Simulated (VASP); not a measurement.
# EuYO2 (R-3m) in VASP: single point with PBEsol+U

Aim: the single point of EuYO2 with PBEsol+U.

Everything below comes from runs of VASP 6.6.1. Logs are shortened: lines on timing, memory, paths and dates and some standing lists are left out, and cuts for length are marked.

## 1. The cell of the first run

Symmetry: R-3m, No. 166, trigonal system. The conventional cell has a = 3.468 Å, b = 3.468 Å, c = 17.778 Å, α = 90.00°, β = 90.00°, γ = 120.00°. Within 3.6 Å of Eu (site symmetry -3m) lie 6 O at 2.66 Å and 6 Eu at 3.47 Å and 6 Y at 3.58 Å. Within 3.2 Å of O (site symmetry 3m) lie 3 Y at 2.34 Å and 3 Eu at 2.66 Å and 3 O at 3.14 Å. Y (site symmetry -3m) has 6 O at 2.34 Å within 3.1 Å.

## 2. Single point, PBEsol+U, collinear spin, ferromagnetic start (15.43 Å³/atom)

File INCAR:

```
SYSTEM = EuYO2
  ALGO = Normal
  EDIFF = 1E-6
  ENCUT = 520
  GGA = PS
  ISIF = 2
  ISMEAR = 0
  ISPIN = 2
  LASPH = .True.
  LCHARG = .False.
  LDAU = .True.
  LDAUJ = 0 0 0
  LDAUL = 3 -1 -1
  LDAUPRINT = 1
  LDAUTYPE = 2
  LDAUU = 6 0 0
  LMAXMIX = 6
  LORBIT = 11
  LREAL = .False.
  LWAVE = .False.
  MAGMOM = 7.54 -0.02 -0.02 0.01
  NBANDS = 32
  NELM = 150
  PREC = Accurate
  SIGMA = 0.05
```

File KPOINTS:

```
k-points
0
Gamma
  8 8 8
  0 0 0
```

File POSCAR:

```
EuYO2
1.0
    1.7341079745      1.0011877060      5.9258991741
   -1.7341079745      1.0011877060      5.9258991741
    0.0000000000     -2.0023754117      5.9258991742
Eu O Y
1 2 1
Direct
    0.0000000000      0.0000000000      0.0000000000
    0.2345510360      0.2345510360      0.2345510360
    0.7654489640      0.7654489640      0.7654489640
    0.5000000000      0.5000000000      0.5000000000
```

Potentials or basis: VASP PAW PBE potentials, release 64 (Eu, O, Y_sv).

On the command line:

```
> cat potpaw_PBE.64/Eu/POTCAR potpaw_PBE.64/O/POTCAR potpaw_PBE.64/Y_sv/POTCAR > POTCAR
> mpirun -np 1 vasp_std > vasp.out
```

OUTCAR:

```text
SYSTEM = EuYO2
   EDIFF = 1E-6
   ENCUT = 520
   GGA = PS
   ISIF = 2
   ISMEAR = 0
   ISPIN = 2
   LASPH = .True.
   LORBIT = 11
   LREAL = .False.
   NELM = 150
   PREC = Accurate

 ion  position               nearest neighbor table
   1  0.000  0.000  0.000-   3 2.66   3 2.66   2 2.66   2 2.66   3 2.66   2 2.66   4 3.58   4 3.58
                             4 3.58   4 3.58   4 3.58   4 3.58
   2  0.235  0.235  0.235-   4 2.34   4 2.34   4 2.34   1 2.66   1 2.66   1 2.66
   3  0.765  0.765  0.765-   4 2.34   4 2.34   4 2.34   1 2.66   1 2.66   1 2.66
   4  0.500  0.500  0.500-   2 2.34   2 2.34   3 2.34   3 2.34   2 2.34   3 2.34   1 3.58   1 3.58
                             1 3.58   1 3.58   1 3.58   1 3.58

  LATTYP: Found a trigonal (rhomboedric) cell.
 ALAT       =     6.2550610158
 COS(alpha) =     0.8462839678

  Lattice vectors:

 A1 = (   1.7341079745,   1.0011877060,   5.9258991741)
 A2 = (  -1.7341079745,   1.0011877060,   5.9258991741)
 A3 = (   0.0000000000,  -2.0023754117,   5.9258991742)

Analysis of symmetry for initial positions (statically):
=====================================================================
 Subroutine PRICEL returns:
 Original cell was already a primitive cell.

 Routine SETGRP: Setting up the symmetry group for a
 trigonal (rhombohedral) supercell.

 Subroutine GETGRP returns: Found 12 space group operations
 (whereof 12 operations were pure point group operations)
 out of a pool of 12 trial point group operations.

The static configuration has the point symmetry D_3d.

Analysis of symmetry for dynamics (positions and initial velocities):
=====================================================================
 Subroutine PRICEL returns:
 Original cell was already a primitive cell.

 Routine SETGRP: Setting up the symmetry group for a
 trigonal (rhombohedral) supercell.

 Subroutine GETGRP returns: Found 12 space group operations
 (whereof 12 operations were pure point group operations)
 out of a pool of 12 trial point group operations.

The dynamic configuration has the point symmetry D_3d.

Analysis of structural, dynamic, and magnetic symmetry:
=====================================================================
 Subroutine PRICEL returns:
 Original cell was already a primitive cell.

 Routine SETGRP: Setting up the symmetry group for a
 trigonal (rhombohedral) supercell.

 Subroutine GETGRP returns: Found 12 space group operations
 (whereof 12 operations were pure point group operations)
 out of a pool of 12 trial point group operations.

The overall configuration has the point symmetry D_3d.

 Subroutine INISYM returns: Found 12 space group operations
 (whereof 12 operations are pure point group operations),
 and found     1 'primitive' translations

----------------------------------------------------------------------------------------

[... 136 lines left out ...]
 NGX is ok and might be reduce to    48
   NGX = 23   NGY = 23   NGZ = 23

atom =   1  type =  1  l = 3

 onsite density matrix

spin component  1

  0.9640 -0.0000  0.0000 -0.0066 -0.0000 -0.0000  0.0000
 -0.0000  0.9722 -0.0000 -0.0000 -0.0009  0.0000  0.0000
  0.0000 -0.0000  0.9719 -0.0000  0.0000 -0.0009  0.0000
 -0.0066 -0.0000 -0.0000  0.9698 -0.0000  0.0000  0.0000
 -0.0000 -0.0009  0.0000 -0.0000  0.9719  0.0000  0.0000
 -0.0000  0.0000 -0.0009  0.0000  0.0000  0.9722 -0.0000
  0.0000  0.0000  0.0000  0.0000  0.0000 -0.0000  0.9717

spin component  2

  0.0014  0.0000 -0.0000 -0.0008 -0.0000 -0.0000  0.0000
  0.0000  0.0027 -0.0000  0.0000  0.0011 -0.0000 -0.0000
 -0.0000 -0.0000  0.0018 -0.0000 -0.0000  0.0011  0.0000
 -0.0008  0.0000 -0.0000  0.0014  0.0000  0.0000  0.0000
 -0.0000  0.0011 -0.0000  0.0000  0.0018  0.0000 -0.0000
 -0.0000 -0.0000  0.0011  0.0000  0.0000  0.0027  0.0000
  0.0000 -0.0000  0.0000  0.0000 -0.0000  0.0000  0.0006

 occupancies and eigenvectors

  o =  0.0006  v =  0.0000  0.0000  0.0000  0.0000  0.0000  0.0000  0.0000 -0.6963  0.0000 -0.0000 -0.7178 -0.0000  0.0000  0.0000      0.0000  0.0000  0.0000  0.0000  0.0000  0.0000  0.0000  0.0000  0.0000  0.0000  0.0000  0.0000  0.0000  0.0000
  o =  0.0006  v =  0.0000  0.0000  0.0000  0.0000  0.0000  0.0000  0.0000  0.0000  0.0000 -0.0000  0.0000 -0.0000  0.0000  1.0000      0.0000  0.0000  0.0000  0.0000  0.0000  0.0000  0.0000  0.0000  0.0000  0.0000  0.0000  0.0000  0.0000  0.0000
  o =  0.0011  v =  0.0000  0.0000  0.0000  0.0000  0.0000  0.0000  0.0000  0.0000  0.0187 -0.8219  0.0000 -0.0270  0.5687 -0.0000      0.0000  0.0000  0.0000  0.0000  0.0000  0.0000  0.0000  0.0000  0.0000  0.0000  0.0000  0.0000  0.0000  0.0000
  o =  0.0011  v =  0.0000  0.0000  0.0000  0.0000  0.0000  0.0000  0.0000  0.0000 -0.5687 -0.0270  0.0000  0.8219  0.0187  0.0000      0.0000  0.0000  0.0000  0.0000  0.0000  0.0000  0.0000  0.0000  0.0000  0.0000  0.0000  0.0000  0.0000  0.0000
  o =  0.0022  v =  0.0000  0.0000  0.0000  0.0000  0.0000  0.0000  0.0000 -0.7178 -0.0000 -0.0000  0.6963 -0.0000  0.0000 -0.0000      0.0000  0.0000  0.0000  0.0000  0.0000  0.0000  0.0000  0.0000  0.0000  0.0000  0.0000  0.0000  0.0000  0.0000
  o =  0.0034  v =  0.0000  0.0000  0.0000  0.0000  0.0000  0.0000  0.0000 -0.0000  0.8223  0.0000  0.0000  0.5690  0.0000 -0.0000      0.0000  0.0000  0.0000  0.0000  0.0000  0.0000  0.0000  0.0000  0.0000  0.0000  0.0000  0.0000  0.0000  0.0000
  o =  0.0034  v =  0.0000  0.0000  0.0000  0.0000  0.0000  0.0000  0.0000  0.0000  0.0000 -0.5690  0.0000  0.0000 -0.8223 -0.0000      0.0000  0.0000  0.0000  0.0000  0.0000  0.0000  0.0000  0.0000  0.0000  0.0000  0.0000  0.0000  0.0000  0.0000
  o =  0.9597  v =  0.8377 -0.0000 -0.0000  0.5462 -0.0000  0.0000  0.0000  0.0000  0.0000  0.0000  0.0000  0.0000  0.0000  0.0000      0.0000  0.0000  0.0000  0.0000  0.0000  0.0000  0.0000  0.0000  0.0000  0.0000  0.0000  0.0000  0.0000  0.0000
  o =  0.9712  v =  0.0000  0.6396  0.0000 -0.0000  0.7687  0.0000 -0.0000  0.0000  0.0000  0.0000  0.0000  0.0000  0.0000  0.0000      0.0000  0.0000  0.0000  0.0000  0.0000  0.0000  0.0000  0.0000  0.0000  0.0000  0.0000  0.0000  0.0000  0.0000
  o =  0.9712  v =  0.0000 -0.0000  0.7687 -0.0000 -0.0000  0.6396  0.0000  0.0000  0.0000  0.0000  0.0000  0.0000  0.0000  0.0000      0.0000  0.0000  0.0000  0.0000  0.0000  0.0000  0.0000  0.0000  0.0000  0.0000  0.0000  0.0000  0.0000  0.0000
  o =  0.9717  v =  0.0000  0.0000  0.0000 -0.0000  0.0000  0.0000  1.0000  0.0000  0.0000  0.0000  0.0000  0.0000  0.0000  0.0000      0.0000  0.0000  0.0000  0.0000  0.0000  0.0000  0.0000  0.0000  0.0000  0.0000  0.0000  0.0000  0.0000  0.0000
  o =  0.9730  v =  0.0000 -0.0000 -0.6396 -0.0000  0.0000  0.7687 -0.0000  0.0000  0.0000  0.0000  0.0000  0.0000  0.0000  0.0000      0.0000  0.0000  0.0000  0.0000  0.0000  0.0000  0.0000  0.0000  0.0000  0.0000  0.0000  0.0000  0.0000  0.0000
  o =  0.9730  v = -0.0000 -0.7687  0.0000  0.0000  0.6396 -0.0000 -0.0000  0.0000  0.0000  0.0000  0.0000  0.0000  0.0000  0.0000      0.0000  0.0000  0.0000  0.0000  0.0000  0.0000  0.0000  0.0000  0.0000  0.0000  0.0000  0.0000  0.0000  0.0000
  o =  0.9741  v =  0.5462 -0.0000  0.0000 -0.8377  0.0000 -0.0000 -0.0000  0.0000  0.0000  0.0000  0.0000  0.0000  0.0000  0.0000      0.0000  0.0000  0.0000  0.0000  0.0000  0.0000  0.0000  0.0000  0.0000  0.0000  0.0000  0.0000  0.0000  0.0000

 number of electron      40.0000002 magnetization       7.3581715

 Free energy of the ion-electron system (eV)
  ---------------------------------------------------
  ext. energy  EPLUGINS =         0.00000000
  ---------------------------------------------------
  free energy    TOTEN  =       -39.90849746 eV

  energy without entropy =      -39.90672823  energy(sigma->0) =      -39.90761285

 E-fermi :   5.6046     XC(G=0): -11.3489

 val. band max:        5.6004208719   @ k =   0.5000   0.3750   0.1250
 cond. band min:       5.6136713375   @ k =  -0.3750   0.5000   0.3750
 fundamental gap:      0.0132504656
 Fermi energy:         5.6045961664

 spin component 1

 k-point     1 :       0.0000    0.0000    0.0000
  band No.  band energies     occupation
      1     -37.5124      1.00000
      2     -35.1684      1.00000
      3     -18.2506      1.00000
      4     -17.2981      1.00000
      5     -17.2981      1.00000
      6     -14.6600      1.00000
[... 1673 lines left out ...]
     31      14.3328      0.00000
     32      14.3728      0.00000

 [... further k-points ...]

------------------------ aborting loop because EDIFF is reached ----------------------------------------

  FORCE on cell =-STRESS in cart. coord.  units (eV):
  Direction    XX          YY          ZZ          XY          YZ          ZX
  --------------------------------------------------------------------------------------
  -------------------------------------------------------------------------------------
  Total       -1.5834367     -1.5834367     -1.5604711      0.0000000      0.0000000      0.0000000
  in kB      -41.0973789    -41.0973789    -40.5013173      0.0000000      0.0000000      0.0000000
  external PRESSURE =     -40.8986917 kB  Pullay stress =       0.0000000 kB

 VOLUME and BASIS-vectors are now :
 -----------------------------------------------------------------------------
  energy-cutoff  :      520.00
  volume of cell :       61.73
      direct lattice vectors                 reciprocal lattice vectors
     1.734107975  1.001187706  5.925899174     0.288332680  0.166468951  0.056250254
    -1.734107975  1.001187706  5.925899174    -0.288332680  0.166468951  0.056250254
     0.000000000 -2.002375412  5.925899174     0.000000000 -0.332937901  0.056250254

 POSITION                                       TOTAL-FORCE (eV/Angst)
 -----------------------------------------------------------------------------------
      0.00000      0.00000      0.00000         0.000000     -0.000000     -0.000000
      0.00000      0.00000      4.16978         0.000000      0.000000      0.053075
      0.00000      0.00000     13.60792         0.000000     -0.000000     -0.053075
      0.00000      0.00000      8.88885        -0.000000      0.000000     -0.000000
 -----------------------------------------------------------------------------------
    total drift:                                0.000000     -0.000000      0.000000

  FREE ENERGIE OF THE ION-ELECTRON SYSTEM (eV)
  ---------------------------------------------------
  free  energy   TOTEN  =       -39.9084974626 eV

  energy  without entropy=      -39.9067282324  energy(sigma->0) =      -39.90761285

 total charge

# of ion       s       p       d       f       tot
--------------------------------------------------
    1        2.028   5.726   0.419   6.797  14.971
    2        1.551   3.417   0.000   0.000   4.967
    3        1.551   3.417   0.000   0.000   4.967
    4        2.178   6.465   1.110   0.128   9.881
--------------------------------------------------
tot          7.307  19.024   1.530   6.925  34.786

 magnetization (x)

# of ion       s       p       d       f       tot
--------------------------------------------------
    1       -0.002  -0.097   0.156   6.774   6.831
    2       -0.000  -0.023   0.000   0.000  -0.023
    3       -0.000  -0.023   0.000   0.000  -0.023
    4        0.003   0.003   0.028   0.004   0.038
--------------------------------------------------
tot          0.001  -0.140   0.184   6.778   6.822
```

It took 6.2 min on 1 thread of Intel Xeon 6975P-C (Granite Rapids), shared host; peak memory 0.6 GiB.

What came out:

| Item | Value |
| --- | --- |
| Free energy | -39.9085 eV |
| Pressure | -4.1 GPa |
| Largest force | 0.053 eV/Å |
| Net moment | 7.36 μB per cell |
| Site moments | Eu +6.83; O -0.02; Y +0.04 μB |
| Valence electrons inside the program's atomic spheres | Eu 14.97; O 4.97; Y 9.88 |

Forces on the atoms (eV/Å):
```
Eu   0.000  0.000  0.000
O    0.000  0.000  0.053
O    0.000  0.000 -0.053
Y    0.000  0.000  0.000
```

Eigenvalues of the final occupation matrices:
| site | spin | trace | eigenvalues |
| --- | --- | --- | --- |
| site 1 f | 1 | 6.79 | 0.96 0.97 0.97 0.97 0.97 0.97 0.97 |
| site 1 f | 2 | 0.01 | 0.00 0.00 0.00 0.00 0.00 0.00 0.00 |

Caveat: the cell stands under tension; the PAW data sets were made with another functional, which shifts forces and pressure a little; spin-orbit coupling is left out, which moves the levels of the heavy elements; a cell with one magnetic atom can't hold antiferromagnetic order, which such compounds often take. The state reached can hang on the start; a lower one may exist.
